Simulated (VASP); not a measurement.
# Ta5Si3N (P6_3/mcm) in VASP: relaxation of shape and atoms at fixed volume with PBEsol

Aim: the relaxation of shape and atoms at fixed volume of Ta5Si3N with PBEsol.

Program: VASP 6.6.1. These are calculated values, not measurements. Logs are shortened: lines on timing, memory, paths and dates and some standing lists are left out, and cuts for length are marked.

## (1) The cell of the first run

The structure is hexagonal, space group P6_3/mcm (No. 193). Conventional cell: a = 7.130 Å, b = 7.130 Å, c = 5.093 Å, α = 90.00°, β = 90.00°, γ = 120.00°. Ta (site symmetry m2m) has 2 N at 2.12 Å and 5 Si at 2.51 to 2.81 Å and 10 Ta at 2.94 to 3.06 Å within 3.1 Å. Ta (site symmetry 32) has 6 Si at 2.51 Å and 8 Ta at 2.55 to 3.06 Å within 3.3 Å. Within 3.3 Å of Si (site symmetry m2m) lie 9 Ta at 2.51 to 2.81 Å and 2 Si at 2.88 Å and 2 N at 3.16 Å. Within 2.8 Å of N (site symmetry -3m) lie 6 Ta at 2.12 Å and 2 N at 2.55 Å.

## (2) Relaxation of shape and atoms at fixed volume, PBEsol (12.46 Å³/atom)

INCAR reads:

```
PREC = Accurate
ENCUT = 600
EDIFF = 1E-6
ISMEAR = 0
SIGMA = 0.1
LREAL = Auto
LASPH = True
NELM = 100
ALGO = Fast
ISIF = 4
LWAVE = False
LCHARG = False
GGA = PS
IBRION = 2
NSW = 50
EDIFFG = -0.01
KPAR = 4
```

KPOINTS reads:

```
Automatic mesh
0
Gamma
  6 6 8
```

POSCAR reads:

```
Ta5Si3N
1.0
    7.1302757347      0.0000000000      0.0000000000
   -3.5651378673      6.1749999222      0.0000000000
    0.0000000000      0.0000000000      5.0927036374
Ta Si N
10 6 2
Direct
    0.0000000000      0.7621945863      0.2500000000
    0.0000000000      0.2378054137      0.7500000000
    0.2378054137      0.2378054137      0.2500000000
    0.7621945863      0.7621945863      0.7500000000
    0.7621945863      0.0000000000      0.2500000000
    0.2378054137      0.0000000000      0.7500000000
    0.6666666667      0.3333333333      0.0000000000
    0.3333333333      0.6666666667      0.0000000000
    0.3333333333      0.6666666667      0.5000000000
    0.6666666667      0.3333333333      0.5000000000
    0.0000000000      0.4049300641      0.2500000000
    0.0000000000      0.5950699359      0.7500000000
    0.5950699359      0.5950699359      0.2500000000
    0.4049300641      0.4049300641      0.7500000000
    0.4049300641      0.0000000000      0.2500000000
    0.5950699359      0.0000000000      0.7500000000
    0.0000000000      0.0000000000      0.0000000000
    0.0000000000      0.0000000000      0.5000000000
```

Potentials or basis: VASP PAW PBE potentials, release 64 (Ta_pv, Si, N).

Run with:

```
cat potpaw_PBE.64/Ta_pv/POTCAR potpaw_PBE.64/Si/POTCAR potpaw_PBE.64/N/POTCAR > POTCAR
mpirun -np 4 vasp_std > vasp.out
```

OUTCAR:

```text
PREC = Accurate
   ENCUT = 600
   EDIFF = 1E-6
   ISMEAR = 0
   LREAL = Auto
   LASPH = True
   NELM = 100
   ISIF = 4
   GGA = PS
   IBRION = 2
   NSW = 50
   EDIFFG = -0.01

 ion  position               nearest neighbor table
   1  0.000  0.762  0.250-  17 2.12  18 2.12  15 2.51  13 2.51  11 2.55  12 2.81  12 2.81   3 2.94
                             5 2.94   9 3.06   8 3.06  10 3.06   7 3.06   6 3.06   6 3.06   4 3.06
   2  0.000  0.238  0.750-  17 2.12  18 2.12  16 2.51  14 2.51  12 2.55  11 2.81  11 2.81   4 2.94
                             6 2.94  10 3.06   7 3.06   8 3.06   9 3.06   5 3.06   5 3.06   3 3.06
   3  0.238  0.238  0.250-  17 2.12  18 2.12  15 2.51  11 2.51  13 2.55  14 2.81  14 2.81   1 2.94
                             5 2.94   9 3.06   8 3.06  10 3.06   7 3.06   6 3.06   6 3.06   2 3.06
   4  0.762  0.762  0.750-  17 2.12  18 2.12  16 2.51  12 2.51  14 2.55  13 2.81  13 2.81   2 2.94
                             6 2.94  10 3.06   7 3.06   8 3.06   9 3.06   5 3.06   5 3.06   1 3.06
   5  0.762  0.000  0.250-  17 2.12  18 2.12  13 2.51  11 2.51  15 2.55  16 2.81  16 2.81   1 2.94
                             3 2.94  10 3.06   7 3.06   8 3.06   9 3.06   4 3.06   4 3.06   2 3.06
   6  0.238  0.000  0.750-  17 2.12  18 2.12  14 2.51  12 2.51  16 2.55  15 2.81  15 2.81   2 2.94
                             4 2.94   9 3.06   8 3.06  10 3.06   7 3.06   3 3.06   3 3.06   1 3.06
   7  0.667  0.333  0.000-  16 2.51  11 2.51  15 2.51  12 2.51  13 2.51  14 2.51  10 2.55  10 2.55
                             5 3.06   2 3.06   1 3.06   6 3.06   4 3.06   3 3.06
   8  0.333  0.667  0.000-  15 2.51  12 2.51  16 2.51  11 2.51  14 2.51  13 2.51   9 2.55   9 2.55
                             6 3.06   1 3.06   2 3.06   5 3.06   3 3.06   4 3.06
   9  0.333  0.667  0.500-  15 2.51  12 2.51  16 2.51  11 2.51  14 2.51  13 2.51   8 2.55   8 2.55
                             6 3.06   1 3.06   2 3.06   5 3.06   3 3.06   4 3.06
  10  0.667  0.333  0.500-  16 2.51  11 2.51  15 2.51  12 2.51  13 2.51  14 2.51   7 2.55   7 2.55
                             5 3.06   2 3.06   1 3.06   6 3.06   4 3.06   3 3.06
  11  0.000  0.405  0.250-   5 2.51   3 2.51   7 2.51  10 2.51   9 2.51   8 2.51   1 2.55   2 2.81
                             2 2.81  12 2.88  12 2.88
  12  0.000  0.595  0.750-   6 2.51   4 2.51   8 2.51   9 2.51   7 2.51  10 2.51   2 2.55   1 2.81
                             1 2.81  11 2.88  11 2.88
  13  0.595  0.595  0.250-   5 2.51   1 2.51   7 2.51  10 2.51   9 2.51   8 2.51   3 2.55   4 2.81
                             4 2.81  14 2.88  14 2.88
  14  0.405  0.405  0.750-   6 2.51   2 2.51   8 2.51   9 2.51   7 2.51  10 2.51   4 2.55   3 2.81
                             3 2.81  13 2.88  13 2.88
  15  0.405  0.000  0.250-   3 2.51   1 2.51   8 2.51   9 2.51   7 2.51  10 2.51   5 2.55   6 2.81
                             6 2.81  16 2.88  16 2.88
  16  0.595  0.000  0.750-   4 2.51   2 2.51   7 2.51  10 2.51   9 2.51   8 2.51   6 2.55   5 2.81
                             5 2.81  15 2.88  15 2.88
  17  0.000  0.000  0.000-   1 2.12   2 2.12   3 2.12   4 2.12   5 2.12   6 2.12
  18  0.000  0.000  0.500-   1 2.12   2 2.12   3 2.12   4 2.12   5 2.12   6 2.12

  LATTYP: Found a hexagonal cell.
 ALAT       =     7.1302757347
 C/A-ratio  =     0.7142365635

  Lattice vectors:

 A1 = (   7.1302757347,   0.0000000000,   0.0000000000)
 A2 = (  -3.5651378673,   6.1749999222,   0.0000000000)
 A3 = (   0.0000000000,   0.0000000000,   5.0927036374)

Analysis of symmetry for initial positions (statically):
=====================================================================
 Subroutine PRICEL returns:
 Original cell was already a primitive cell.

 Routine SETGRP: Setting up the symmetry group for a
 hexagonal supercell.

 Subroutine GETGRP returns: Found 24 space group operations
 (whereof 12 operations were pure point group operations)
 out of a pool of 24 trial point group operations.

The static configuration has the point symmetry D_3d.
 The point group associated with its full space group is D_6h.

Analysis of symmetry for dynamics (positions and initial velocities):
=====================================================================
 Subroutine PRICEL returns:
 Original cell was already a primitive cell.

 Routine SETGRP: Setting up the symmetry group for a
 hexagonal supercell.

 Subroutine GETGRP returns: Found 24 space group operations
 (whereof 12 operations were pure point group operations)
 out of a pool of 24 trial point group operations.

The dynamic configuration has the point symmetry D_3d.
 The point group associated with its full space group is D_6h.

 Subroutine INISYM returns: Found 24 space group operations
 (whereof 12 operations are pure point group operations),
 and found     1 'primitive' translations

----------------------------------------------------------------------------------------

                                     Primitive cell

  volume of cell :     224.2290

  direct lattice vectors                    reciprocal lattice vectors
[... 73 lines left out ...]

 Following reciprocal coordinates:
            Coordinates               Weight
  0.000000  0.000000  0.000000      1.000000
  0.166667 -0.000000  0.000000      6.000000
  0.333333 -0.000000  0.000000      6.000000
  0.500000 -0.000000  0.000000      3.000000
  0.166667  0.166667  0.000000      6.000000
  0.333333  0.166667  0.000000     12.000000
[... 16 lines left out ...]
  0.166667 -0.000000  0.375000     12.000000
  0.333333 -0.000000  0.375000     12.000000
 [... further k-points ...]
   k-points           NKPTS =     35   k-points in BZ     NKDIM =     35   number of bands    NBANDS=     86
   number of dos      NEDOS =    301   number of ions     NIONS =     18
   total plane-waves  NPLWV = 151200
   dimension x,y,z NGX =    60 NGY =   60 NGZ =   42
   dimension x,y,z NGXF=   120 NGYF=  120 NGZF=   84
   ions per type =              10   6   2
   NGX,Y,Z   is equivalent  to a cutoff of  13.99, 13.99, 13.71 a.u.
   NGXF,Y,Z  is equivalent  to a cutoff of  27.98, 27.98, 27.42 a.u.
 SYSTEM =  unknown system
   PREC   = accura    normal or accurate (medium, high low for compatibility)
   ISTART =      0    job   : 0-new  1-cont  2-samecut
   ICHARG =      2    charge: 1-file 2-atom 10-const
   ISPIN  =      1    spin polarized calculation?
   LNONCOLLINEAR =      F non collinear calculations
   LSORBIT =      F    spin-orbit coupling
   LASPH  =      T    aspherical Exc in radial PAW
   ENCUT  =  600.0 eV  44.10 Ry    6.64 a.u.  14.24 14.24 10.17*2*pi/ulx,y,z
   NELM   =    100;   NELMIN=  2; NELMDL= -5     # of ELM steps
   EDIFF  = 0.1E-05   stopping-criterion for ELM
   LREAL  =      T    real-space projection
   EDIFFG = -.1E-01   stopping-criterion for IOM
   NSW    =     50    number of steps for IOM
   IBRION =      2    ionic relax: 0-MD 1-quasi-New 2-CG
   NFREE  =      1    steps in history (QN), initial steepest desc. (CG)
   ISIF   =      4    stress and relaxation
   ISYM   =      2    0-nonsym 1-usesym 2-fastsym
   POTIM  = 0.5000    time-step for ionic-motion
   TEBEG  =    0.0;   TEEND  =   0.0 temperature during run
   PSTRESS=    0.0 pullay stress
   NELECT =     144.0000    total number of electrons
   NUPDOWN=      -1.0000    fix difference up-down
   EMIN   =  10.00;   EMAX   =-10.00  energy-range for DOS
   EFERMI =   0.00;   METHOD = LEGACY
   ISMEAR =     0;   SIGMA  =   0.10  broadening in eV -4-tet -1-fermi 0-gaus
   EFERMI_NEDOS =   21; number of points for ismear=-14 and -15
   IALGO  =     68    algorithm
   IMIX   =      4    mixing-type and parameters
     AMIX     =   0.40;   BMIX     =  1.00
     AMIX_MAG =   1.60;   BMIX_MAG =  1.00
  volume/ion in A,a.u.               =      12.46        84.07
  Fermi-wavevector in a.u.,A,eV,Ry     =   1.412424  2.669094 27.142829  1.994942
  Thomas-Fermi vector in A             =   2.534174
   LORBIT       =      0    0 simple, 1 ext, 2 COOP (PROOUT), +10 PAW based schemes
   GGA     = PS    functional components
   LHFCALC =     F    Hartree Fock is set to
   AEXX    =    0.0000 exact exchange contribution
   IVDW    =     0    specifies the selected vdW correction
   LEPSILON=     F    determine dielectric tensor
   LRPA    =     F    only Hartree local field effects (RPA)
 conjugate gradient relaxation of ions
 non-spin polarized calculation
 RMM-DIIS sequential band-by-band and
 Gauss-broadening in eV      SIGMA  =   0.10
  energy-cutoff  :      600.00
  volume of cell :      224.23
 maximum number of plane-waves:      7520
 NGX is ok and might be reduce to    60
   NGX = 29   NGY = 29   NGZ = 21

--------------------------------------- Ionic step        1  -------------------------------------------

 number of electron     144.0000001 magnetization

 Free energy of the ion-electron system (eV)
  ---------------------------------------------------
  ext. energy  EPLUGINS =         0.00000000
  ---------------------------------------------------
  free energy    TOTEN  =      -187.76527684 eV

  energy without entropy =     -187.73684487  energy(sigma->0) =     -187.75106085

------------------------ aborting loop because EDIFF is reached ----------------------------------------

  FORCE on cell =-STRESS in cart. coord.  units (eV):
  Direction    XX          YY          ZZ          XY          YZ          ZX
  --------------------------------------------------------------------------------------
  -------------------------------------------------------------------------------------
  Total       58.4302124     58.4302124     56.9657548      0.0000000      0.0000000      0.0000000
  in kB      417.4998869    417.4998869    407.0359361      0.0000000      0.0000000      0.0000000
  external PRESSURE =     414.0119033 kB  Pullay stress =       0.0000000 kB
[... 195 lines left out ...]
--------------------------------------- Ionic step        5  -------------------------------------------

 number of electron     143.9999997 magnetization

 Free energy of the ion-electron system (eV)
  ---------------------------------------------------
  ext. energy  EPLUGINS =         0.00000000
  ---------------------------------------------------
  free energy    TOTEN  =      -187.77381570 eV

  energy without entropy =     -187.74481419  energy(sigma->0) =     -187.75931494

 E-fermi :   9.9334     XC(G=0): -13.3848

 val. band max:        9.9310358109   @ k =   0.3333   0.1667   0.1250
 cond. band min:       9.9458338394   @ k =   0.5000  -0.0000   0.5000
 fundamental gap:      0.0147980285
 Fermi energy:         9.9333639818

 k-point     1 :       0.0000    0.0000    0.0000
  band No.  band energies     occupation
      1     -25.3889      2.00000
      2     -25.3787      2.00000
      3     -25.3109      2.00000
      4     -25.2793      2.00000
      5     -25.0298      2.00000
      6     -25.0159      2.00000
[... 2077 lines left out ...]
     83      11.9686      0.00000
     84      12.4377      0.00000

 [... further k-points ...]

 [bands above 84 left out]

------------------------ aborting loop because EDIFF is reached ----------------------------------------

  FORCE on cell =-STRESS in cart. coord.  units (eV):
  Direction    XX          YY          ZZ          XY          YZ          ZX
  --------------------------------------------------------------------------------------
  -------------------------------------------------------------------------------------
  Total       57.4495501     57.4495501     57.5399607      0.0000000      0.0000000     -0.0000000
  in kB      410.4927858    410.4927858    411.1387944      0.0000000      0.0000000     -0.0000000
  external PRESSURE =     410.7081220 kB  Pullay stress =       0.0000000 kB
[... 33 lines left out ...]
  FREE ENERGIE OF THE ION-ELECTRON SYSTEM (eV)
  ---------------------------------------------------
  free  energy   TOTEN  =      -187.7738157042 eV

  energy  without entropy=     -187.7448141855  energy(sigma->0) =     -187.75931494

 reached required accuracy - stopping structural energy minimisation
```

It took 36 min on 4 MPI ranks of Oxide Virtual Turin-like, shared host; peak memory 0.78 GiB.

Results:

```
Free energy                  : -187.7738 eV
Energy gained by relaxing    : 0.5 meV/atom
Ionic steps                  : 5
Pressure after relaxing      : 41.1 GPa
Largest force after relaxing : 0.010 eV/Å
Band gap on the k mesh       : zero (bands 72 and 73 overlap by 2.12 eV)
```

Forces on the atoms (eV/Å):
```
Ta   0.001 -0.002  0.000
Ta  -0.001  0.002  0.000
Ta   0.001  0.002  0.000
Ta  -0.001 -0.002  0.000
Ta  -0.003  0.000  0.000
Ta   0.003  0.000  0.000
Ta   0.000  0.000  0.000
Ta   0.000  0.000  0.000
Ta   0.000  0.000  0.000
Ta   0.000  0.000  0.000
Si   0.005 -0.008  0.000
Si  -0.005  0.008  0.000
Si   0.005  0.008  0.000
Si  -0.005 -0.008  0.000
Si  -0.010  0.000  0.000
Si   0.010  0.000  0.000
N    0.000  0.000  0.000
N    0.000  0.000  0.000
```

The path:
```
step  energy change (eV)  largest force (eV/Å)  pressure (GPa)  volume (Å³)
   1              0.0000                0.2903           41.40       224.23
   2             -0.0039                0.2332           40.89       224.23
   3             -0.0081                0.0434           41.09       224.23
   4             -0.0085                0.0093           41.06       224.23
   5             -0.0085                0.0096           41.07       224.23
```

Final structure:
```
CELL_PARAMETERS angstrom
7.13853 0.00000 0.00000
-3.56926 6.18215 0.00000
0.00000 0.00000 5.08094
ATOMIC_POSITIONS crystal
Ta 0.00000 0.76108 0.25000
Ta 0.00000 0.23892 0.75000
Ta 0.23892 0.23892 0.25000
Ta 0.76108 0.76108 0.75000
Ta 0.76108 0.00000 0.25000
Ta 0.23892 0.00000 0.75000
Ta 0.66667 0.33333 0.00000
Ta 0.33333 0.66667 0.00000
Ta 0.33333 0.66667 0.50000
Ta 0.66667 0.33333 0.50000
Si 0.00000 0.40476 0.25000
Si 0.00000 0.59524 0.75000
Si 0.59524 0.59524 0.25000
Si 0.40476 0.40476 0.75000
Si 0.40476 0.00000 0.25000
Si 0.59524 0.00000 0.75000
N 0.00000 0.00000 0.00000
N 0.00000 0.00000 0.50000
```

Caveat: the PAW data sets were made with another functional, which shifts forces and pressure a little; spin-orbit coupling is left out, which moves the levels of the heavy elements.
